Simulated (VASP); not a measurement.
# Si (P6_3/mmc) in VASP: a series of runs

The runs below take Si through single point, with PBE.

Program: VASP 6.6.1. These are calculated values, not measurements. Logs are shortened: lines on timing, memory, paths and dates and some standing lists are left out, and cuts for length are marked.

### Step 1. The cell of the first run

The structure is hexagonal, space group P6_3/mmc (No. 194). Conventional cell: a = 3.851 Å, b = 3.851 Å, c = 6.365 Å, α = 90.00°, β = 90.00°, γ = 120.00°. Within 3.1 Å of Si (site symmetry 3m) lie 4 Si at 2.36 to 2.38 Å.

### Step 2. Single point, PBE

INCAR reads:

```
PREC = Accurate
ENCUT = 520
EDIFF = 1E-7
ISMEAR = 0
SIGMA = 0.05
LREAL = F
LASPH = T
NELM = 100
ALGO = Normal
ISIF = 2
LWAVE = F
LCHARG = T
GGA = PE
LELF = T
LVHAR = T
NBANDS = 16
```

KPOINTS reads:

```
regular mesh
0
Gamma
  6 6 4
```

POSCAR reads:

```
Si
1.0
    3.8512806401      0.0000000000      0.0000000000
   -1.9256403201      3.3353068714      0.0000000000
    0.0000000000      0.0000000000      6.3650227055
Si
4
Direct
    0.3333333333      0.6666666667      0.0629309399
    0.6666666667      0.3333333333      0.5629309399
    0.3333333333      0.6666666667      0.4370690601
    0.6666666667      0.3333333333      0.9370690601
```

Potentials or basis: VASP PAW PBE potentials, release 64 (Si).

Run with:

```console
> cat potpaw_PBE.64/Si/POTCAR > POTCAR
> mpirun -np 1 vasp_std > vasp.out
```

OUTCAR:

```text
PREC = Accurate
   ENCUT = 520
   EDIFF = 1E-7
   ISMEAR = 0
   LREAL = F
   LASPH = T
   NELM = 100
   ISIF = 2
   GGA = PE

 ion  position               nearest neighbor table
   1  0.333  0.667  0.063-   4 2.36   4 2.36   4 2.36   3 2.38
   2  0.667  0.333  0.563-   3 2.36   3 2.36   3 2.36   4 2.38
   3  0.333  0.667  0.437-   2 2.36   2 2.36   2 2.36   1 2.38
   4  0.667  0.333  0.937-   1 2.36   1 2.36   1 2.36   2 2.38

  LATTYP: Found a hexagonal cell.
 ALAT       =     3.8512806401
 C/A-ratio  =     1.6527029059

  Lattice vectors:

 A1 = (   3.8512806401,   0.0000000000,   0.0000000000)
 A2 = (  -1.9256403201,   3.3353068714,   0.0000000000)
 A3 = (   0.0000000000,   0.0000000000,   6.3650227055)

Analysis of symmetry for initial positions (statically):
=====================================================================
 Subroutine PRICEL returns:
 Original cell was already a primitive cell.

 Routine SETGRP: Setting up the symmetry group for a
 hexagonal supercell.

 Subroutine GETGRP returns: Found 24 space group operations
 (whereof 12 operations were pure point group operations)
 out of a pool of 24 trial point group operations.

The static configuration has the point symmetry D_3d.
 The point group associated with its full space group is D_6h.

Analysis of symmetry for dynamics (positions and initial velocities):
=====================================================================
 Subroutine PRICEL returns:
 Original cell was already a primitive cell.

 Routine SETGRP: Setting up the symmetry group for a
 hexagonal supercell.

 Subroutine GETGRP returns: Found 24 space group operations
 (whereof 12 operations were pure point group operations)
 out of a pool of 24 trial point group operations.

The dynamic configuration has the point symmetry D_3d.
 The point group associated with its full space group is D_6h.

 Subroutine INISYM returns: Found 24 space group operations
 (whereof 12 operations are pure point group operations),
 and found     1 'primitive' translations

----------------------------------------------------------------------------------------

                                     Primitive cell

  volume of cell :      81.7600

  direct lattice vectors                    reciprocal lattice vectors
     3.851280640  0.000000000  0.000000000     0.259653890  0.149911243  0.000000000
    -1.925640320  3.335306871  0.000000000     0.000000000  0.299822487  0.000000000
     0.000000000  0.000000000  6.365022706     0.000000000  0.000000000  0.157108630

  length of vectors
     3.851280640  3.851280640  6.365022706     0.299822487  0.299822487  0.157108630

  position of ions in fractional coordinates (direct lattice)
     0.333333333  0.666666667  0.062930940
     0.666666667  0.333333333  0.562930940
     0.333333333  0.666666667  0.437069060
     0.666666667  0.333333333  0.937069060

  ion indices of the primitive-cell ions
   primitive index   ion index
                 1           1
                 2           2
                 3           3
                 4           4

----------------------------------------------------------------------------------------

 KPOINTS: regular mesh

Automatic generation of k-mesh.
 Grid dimensions read from file:
 generate k-points for:    6    6    4

 Generating k-lattice:

  Cartesian coordinates                     Fractional coordinates (reciprocal lattice)
     0.043275648  0.024985207  0.000000000     0.166666667  0.000000000  0.000000000
     0.000000000  0.049970414  0.000000000     0.000000000  0.166666667  0.000000000
     0.000000000  0.000000000  0.039277158     0.000000000  0.000000000  0.250000000

  Length of vectors
     0.049970414  0.049970414  0.039277158

  Shift w.r.t. Gamma in fractional coordinates (k-lattice)
     0.000000000  0.000000000  0.000000000

 Subroutine IBZKPT returns following result:
 ===========================================

 Found     21 irreducible k-points:

 Following reciprocal coordinates:
            Coordinates               Weight
  0.000000  0.000000  0.000000      1.000000
  0.166667  0.000000  0.000000      6.000000
  0.333333  0.000000  0.000000      6.000000
  0.500000  0.000000  0.000000      3.000000
  0.166667  0.166667  0.000000      6.000000
  0.333333  0.166667  0.000000     12.000000
[... 13 lines left out ...]
  0.333333  0.166667  0.500000     12.000000
  0.333333  0.333333  0.500000      2.000000
   k-points           NKPTS =     21   k-points in BZ     NKDIM =     21   number of bands    NBANDS=     16
   number of dos      NEDOS =    301   number of ions     NIONS =      4
   total plane-waves  NPLWV =  43200
   dimension x,y,z NGX =    30 NGY =   30 NGZ =   48
   dimension x,y,z NGXF=    60 NGYF=   60 NGZF=   96
   ions per type =               4
   NGX,Y,Z   is equivalent  to a cutoff of  12.95, 12.95, 12.54 a.u.
   NGXF,Y,Z  is equivalent  to a cutoff of  25.90, 25.90, 25.07 a.u.
 SYSTEM =  unknown system
   PREC   = accura    normal or accurate (medium, high low for compatibility)
   ISTART =      0    job   : 0-new  1-cont  2-samecut
   ICHARG =      2    charge: 1-file 2-atom 10-const
   ISPIN  =      1    spin polarized calculation?
   LNONCOLLINEAR =      F non collinear calculations
   LSORBIT =      F    spin-orbit coupling
   LASPH  =      T    aspherical Exc in radial PAW
   ENCUT  =  520.0 eV  38.22 Ry    6.18 a.u.   7.16  7.16 11.83*2*pi/ulx,y,z
   NELM   =    100;   NELMIN=  2; NELMDL= -5     # of ELM steps
   EDIFF  = 0.1E-06   stopping-criterion for ELM
   LREAL  =      F    real-space projection
   EDIFFG = 0.1E-05   stopping-criterion for IOM
   NSW    =      0    number of steps for IOM
   IBRION =     -1    ionic relax: 0-MD 1-quasi-New 2-CG
   NFREE  =      0    steps in history (QN), initial steepest desc. (CG)
   ISIF   =      2    stress and relaxation
   ISYM   =      2    0-nonsym 1-usesym 2-fastsym
   POTIM  = 0.5000    time-step for ionic-motion
   TEBEG  =    0.0;   TEEND  =   0.0 temperature during run
   PSTRESS=    0.0 pullay stress
   NELECT =      16.0000    total number of electrons
   NUPDOWN=      -1.0000    fix difference up-down
   EMIN   =  10.00;   EMAX   =-10.00  energy-range for DOS
   EFERMI =   0.00;   METHOD = LEGACY
   ISMEAR =     0;   SIGMA  =   0.05  broadening in eV -4-tet -1-fermi 0-gaus
   EFERMI_NEDOS =   21; number of points for ismear=-14 and -15
   IALGO  =     38    algorithm
   IMIX   =      4    mixing-type and parameters
     AMIX     =   0.40;   BMIX     =  1.00
     AMIX_MAG =   1.60;   BMIX_MAG =  1.00
  volume/ion in A,a.u.               =      20.44       137.94
  Fermi-wavevector in a.u.,A,eV,Ry     =   0.950461  1.796112 12.291190  0.903377
  Thomas-Fermi vector in A             =   2.078840
   LORBIT       =      0    0 simple, 1 ext, 2 COOP (PROOUT), +10 PAW based schemes
   GGA     = PE    functional components
   LHFCALC =     F    Hartree Fock is set to
   AEXX    =    0.0000 exact exchange contribution
   IVDW    =     0    specifies the selected vdW correction
   LEPSILON=     F    determine dielectric tensor
   LRPA    =     F    only Hartree local field effects (RPA)
 non-spin polarized calculation
 Gauss-broadening in eV      SIGMA  =   0.05
  energy-cutoff  :      520.00
  volume of cell :       81.76
 maximum number of plane-waves:      2223
 NGX is ok and might be reduce to    30
   NGX = 15   NGY = 15   NGZ = 23

 number of electron      16.0000001 magnetization

 Free energy of the ion-electron system (eV)
  ---------------------------------------------------
  ext. energy  EPLUGINS =         0.00000000
  ---------------------------------------------------
  free energy    TOTEN  =       -21.62994423 eV

  energy without entropy =      -21.62994423  energy(sigma->0) =      -21.62994423

 E-fermi :   6.0920     XC(G=0):  -9.3207

 val. band max:        5.8674796007   @ k =   0.0000   0.0000   0.0000
 cond. band min:       6.3185613034   @ k =   0.5000   0.0000   0.0000
 fundamental gap:      0.4510817027
 Fermi energy:         6.0919759146

 k-point     1 :       0.0000    0.0000    0.0000
  band No.  band energies     occupation
      1      -6.2085      2.00000
      2      -3.9640      2.00000
      3      -1.2597      2.00000
      4       4.3748      2.00000
      5       4.3748      2.00000
      6       5.5321      2.00000
[... 8 lines left out ...]
     15      10.0235      0.00000
     16      11.8091      0.00000

 k-point     2 :       0.1667    0.0000    0.0000
  band No.  band energies     occupation
      1      -5.8913      2.00000
      2      -3.6394      2.00000
      3      -1.1235      2.00000
      4       2.5254      2.00000
      5       3.8390      2.00000
      6       4.0169      2.00000
[... 8 lines left out ...]
     15      11.1377      0.00000
     16      11.4570      0.00000

 k-point     3 :       0.3333    0.0000    0.0000
  band No.  band energies     occupation
      1      -4.9873      2.00000
      2      -2.7054      2.00000
      3      -1.4277      2.00000
      4       1.0557      2.00000
      5       1.4960      2.00000
      6       3.1328      2.00000
[... 8 lines left out ...]
     15      12.8172      0.00000
     16      12.9617      0.00000

 k-point     4 :       0.5000    0.0000    0.0000
  band No.  band energies     occupation
      1      -4.0592      2.00000
      2      -2.4930      2.00000
      3      -1.7150      2.00000
      4      -0.0605      2.00000
      5       1.2864      2.00000
      6       2.8643      2.00000
[... 8 lines left out ...]
     15      12.3278      0.00000
     16      14.0000      0.00000
[... 267 lines left out ...]
 k-point    19 :       0.1667    0.1667    0.5000
  band No.  band energies     occupation
      1      -4.5101      2.00000
      2      -4.5101      2.00000
      3       0.6741      2.00000
      4       0.6741      2.00000
      5       3.1305      2.00000
      6       3.1305      2.00000
[... 8 lines left out ...]
     15      11.4211      0.00000
     16      11.4211      0.00000

 k-point    20 :       0.3333    0.1667    0.5000
  band No.  band energies     occupation
      1      -3.4729      2.00000
      2      -3.4729      2.00000
      3      -0.9267      2.00000
      4      -0.9267      2.00000
      5       2.3365      2.00000
      6       2.3365      2.00000
[... 8 lines left out ...]
     15      12.5850      0.00000
     16      12.5850      0.00000

 k-point    21 :       0.3333    0.3333    0.5000
  band No.  band energies     occupation
      1      -2.8220      2.00000
      2      -2.8220      2.00000
      3      -1.4870      2.00000
      4      -1.4870      2.00000
      5       1.4738      2.00000
      6       1.4738      2.00000
[... 8 lines left out ...]
     15      12.1557      0.00000
     16      12.1557      0.00000

------------------------ aborting loop because EDIFF is reached ----------------------------------------

  FORCE on cell =-STRESS in cart. coord.  units (eV):
  Direction    XX          YY          ZZ          XY          YZ          ZX
  --------------------------------------------------------------------------------------
  -------------------------------------------------------------------------------------
  Total        0.0352560      0.0352560     -0.0944628     -0.0000000     -0.0000000      0.0000000
  in kB        0.6908810      0.6908810     -1.8511029     -0.0000000     -0.0000000      0.0000000
  external PRESSURE =      -0.1564469 kB  Pullay stress =       0.0000000 kB

 VOLUME and BASIS-vectors are now :
 -----------------------------------------------------------------------------
  energy-cutoff  :      520.00
  volume of cell :       81.76
      direct lattice vectors                 reciprocal lattice vectors
     3.851280640  0.000000000  0.000000000     0.259653890  0.149911243  0.000000000
    -1.925640320  3.335306871  0.000000000     0.000000000  0.299822487  0.000000000
     0.000000000  0.000000000  6.365022706     0.000000000  0.000000000  0.157108630

 POSITION                                       TOTAL-FORCE (eV/Angst)
 -----------------------------------------------------------------------------------
     -0.00000      2.22354      0.40056         0.000000     -0.000000     -0.008471
      1.92564      1.11177      3.58307         0.000000      0.000000     -0.008471
     -0.00000      2.22354      2.78195         0.000000     -0.000000      0.008471
      1.92564      1.11177      5.96447        -0.000000      0.000000      0.008471
 -----------------------------------------------------------------------------------
    total drift:                               -0.000000      0.000000     -0.000000

  FREE ENERGIE OF THE ION-ELECTRON SYSTEM (eV)
  ---------------------------------------------------
  free  energy   TOTEN  =       -21.6299442316 eV

  energy  without entropy=      -21.6299442316  energy(sigma->0) =      -21.62994423
```

Run time: 27 s. Hardware: 1 thread of AMD EPYC 7R43 (Zen 3), shared host; peak memory 0.16 GiB.

Results:

```yaml
Free_energy: -21.6299 eV
Pressure: 0.0 GPa
Largest_force: 0.008 eV/Å
Band_gap_on_the_k_mesh: 0.45 eV, indirect (least direct gap 0.99 eV)
```

Forces in eV/Å, atoms in the order of the input:
```
Si   0.000  0.000 -0.008
Si   0.000  0.000 -0.008
Si   0.000  0.000  0.008
Si   0.000  0.000  0.008
```

Stress tensor (GPa, compression positive):
```
 0.07  0.00  0.00
 0.00  0.07  0.00
 0.00  0.00 -0.19
```

### Step 3. Single point, PBE

INCAR reads:

```
PREC = Accurate
ENCUT = 520
EDIFF = 1E-6
ISMEAR = 0
SIGMA = 0.02
LREAL = Auto
LASPH = T
NELM = 100
ALGO = Normal
ISIF = 2
LWAVE = F
LCHARG = F
GGA = PE
NBANDS = 126
```

KPOINTS reads:

```
Automatic mesh
0
Gamma
  3 3 3
```

POSCAR reads:

```
Si
1.0
   -3.8512806405     -6.6706137437      6.3650226989
    7.7025612811      0.0000000001      6.3650226989
   -3.8512806406      6.6706137436      6.3650226989
Si
48
Direct
    0.5209769799      0.1876436466      0.3543103133
    0.3543103133      0.0209769799      0.6876436466
    0.6876436466      0.3543103133      0.0209769799
    0.3543103133      0.5209769799      0.1876436466
    0.6876436466      0.8543103133      0.5209769799
    0.8543103133      0.0209769799      0.1876436466
    0.1876436466      0.3543103133      0.5209769799
    0.5209769799      0.6876436466      0.8543103133
    0.0209769799      0.1876436466      0.8543103133
    0.0209769799      0.6876436466      0.3543103133
    0.8543103133      0.5209769799      0.6876436466
    0.1876436466      0.8543103133      0.0209769799
    0.6876436466      0.5209769799      0.3543103133
    0.5209769799      0.3543103133      0.6876436466
    0.8543103133      0.6876436466      0.0209769799
    0.5209769799      0.8543103133      0.1876436466
    0.8543103133      0.1876436466      0.5209769799
    0.0209769799      0.3543103133      0.1876436466
    0.3543103133      0.6876436466      0.5209769799
    0.6876436466      0.0209769799      0.8543103133
    0.1876436466      0.5209769799      0.8543103133
    0.1876436466      0.0209769799      0.3543103133
    0.0209769799      0.8543103133      0.6876436466
    0.3543103133      0.1876436466      0.0209769799
    0.6456896867      0.3123563534      0.4790230201
    0.4790230201      0.1456896867      0.8123563534
    0.8123563534      0.4790230201      0.1456896867
    0.4790230201      0.6456896867      0.3123563534
    0.8123563534      0.9790230201      0.6456896867
    0.9790230201      0.1456896867      0.3123563534
    0.3123563534      0.4790230201      0.6456896867
    0.6456896867      0.8123563534      0.9790230201
    0.1456896867      0.3123563534      0.9790230201
    0.1456896867      0.8123563534      0.4790230201
    0.9790230201      0.6456896867      0.8123563534
    0.3123563534      0.9790230201      0.1456896867
    0.8123563534      0.6456896867      0.4790230201
    0.6456896867      0.4790230201      0.8123563534
    0.9790230201      0.8123563534      0.1456896867
    0.6456896867      0.9790230201      0.3123563534
    0.9790230201      0.3123563534      0.6456896867
    0.1456896867      0.4790230201      0.3123563534
    0.4790230201      0.8123563534      0.6456896867
    0.8123563534      0.1456896867      0.9790230201
    0.3123563534      0.6456896867      0.9790230201
    0.3123563534      0.1456896867      0.4790230201
    0.1456896867      0.9790230201      0.8123563534
    0.4790230201      0.3123563534      0.1456896867
```

Potentials or basis: VASP PAW PBE potentials, release 64 (Si).

Run with:

```console
> cat potpaw_PBE.64/Si/POTCAR > POTCAR
> mpirun -np 1 vasp_std > vasp.out
```

It used 1100 s of CPU time on 1 thread of Intel(R) Xeon(R) Platinum 8488C (Sapphire Rapids), on a shared host.

It converged, with:

| Property | Result |
| --- | --- |
| Free energy | -259.8827 eV |
| Pressure | -0.1 GPa |
| Band gap on the k mesh | 0.45 eV |

Levels at points of the mesh, in eV from the valence-band top:
| k point | band 92 | band 93 | band 94 | band 95 | band 96 | band 97 | band 98 | band 99 | band 100 | band 101 |
| --- | --- | --- | --- | --- | --- | --- | --- | --- | --- | --- |
| (0.00, 0.00, 0.00) | -1.42 | -1.42 | -0.33 | 0.00 | 0.00 | 0.45 | 0.45 | 0.45 | 0.99 | 1.83 |

[end of part 1 of 2]
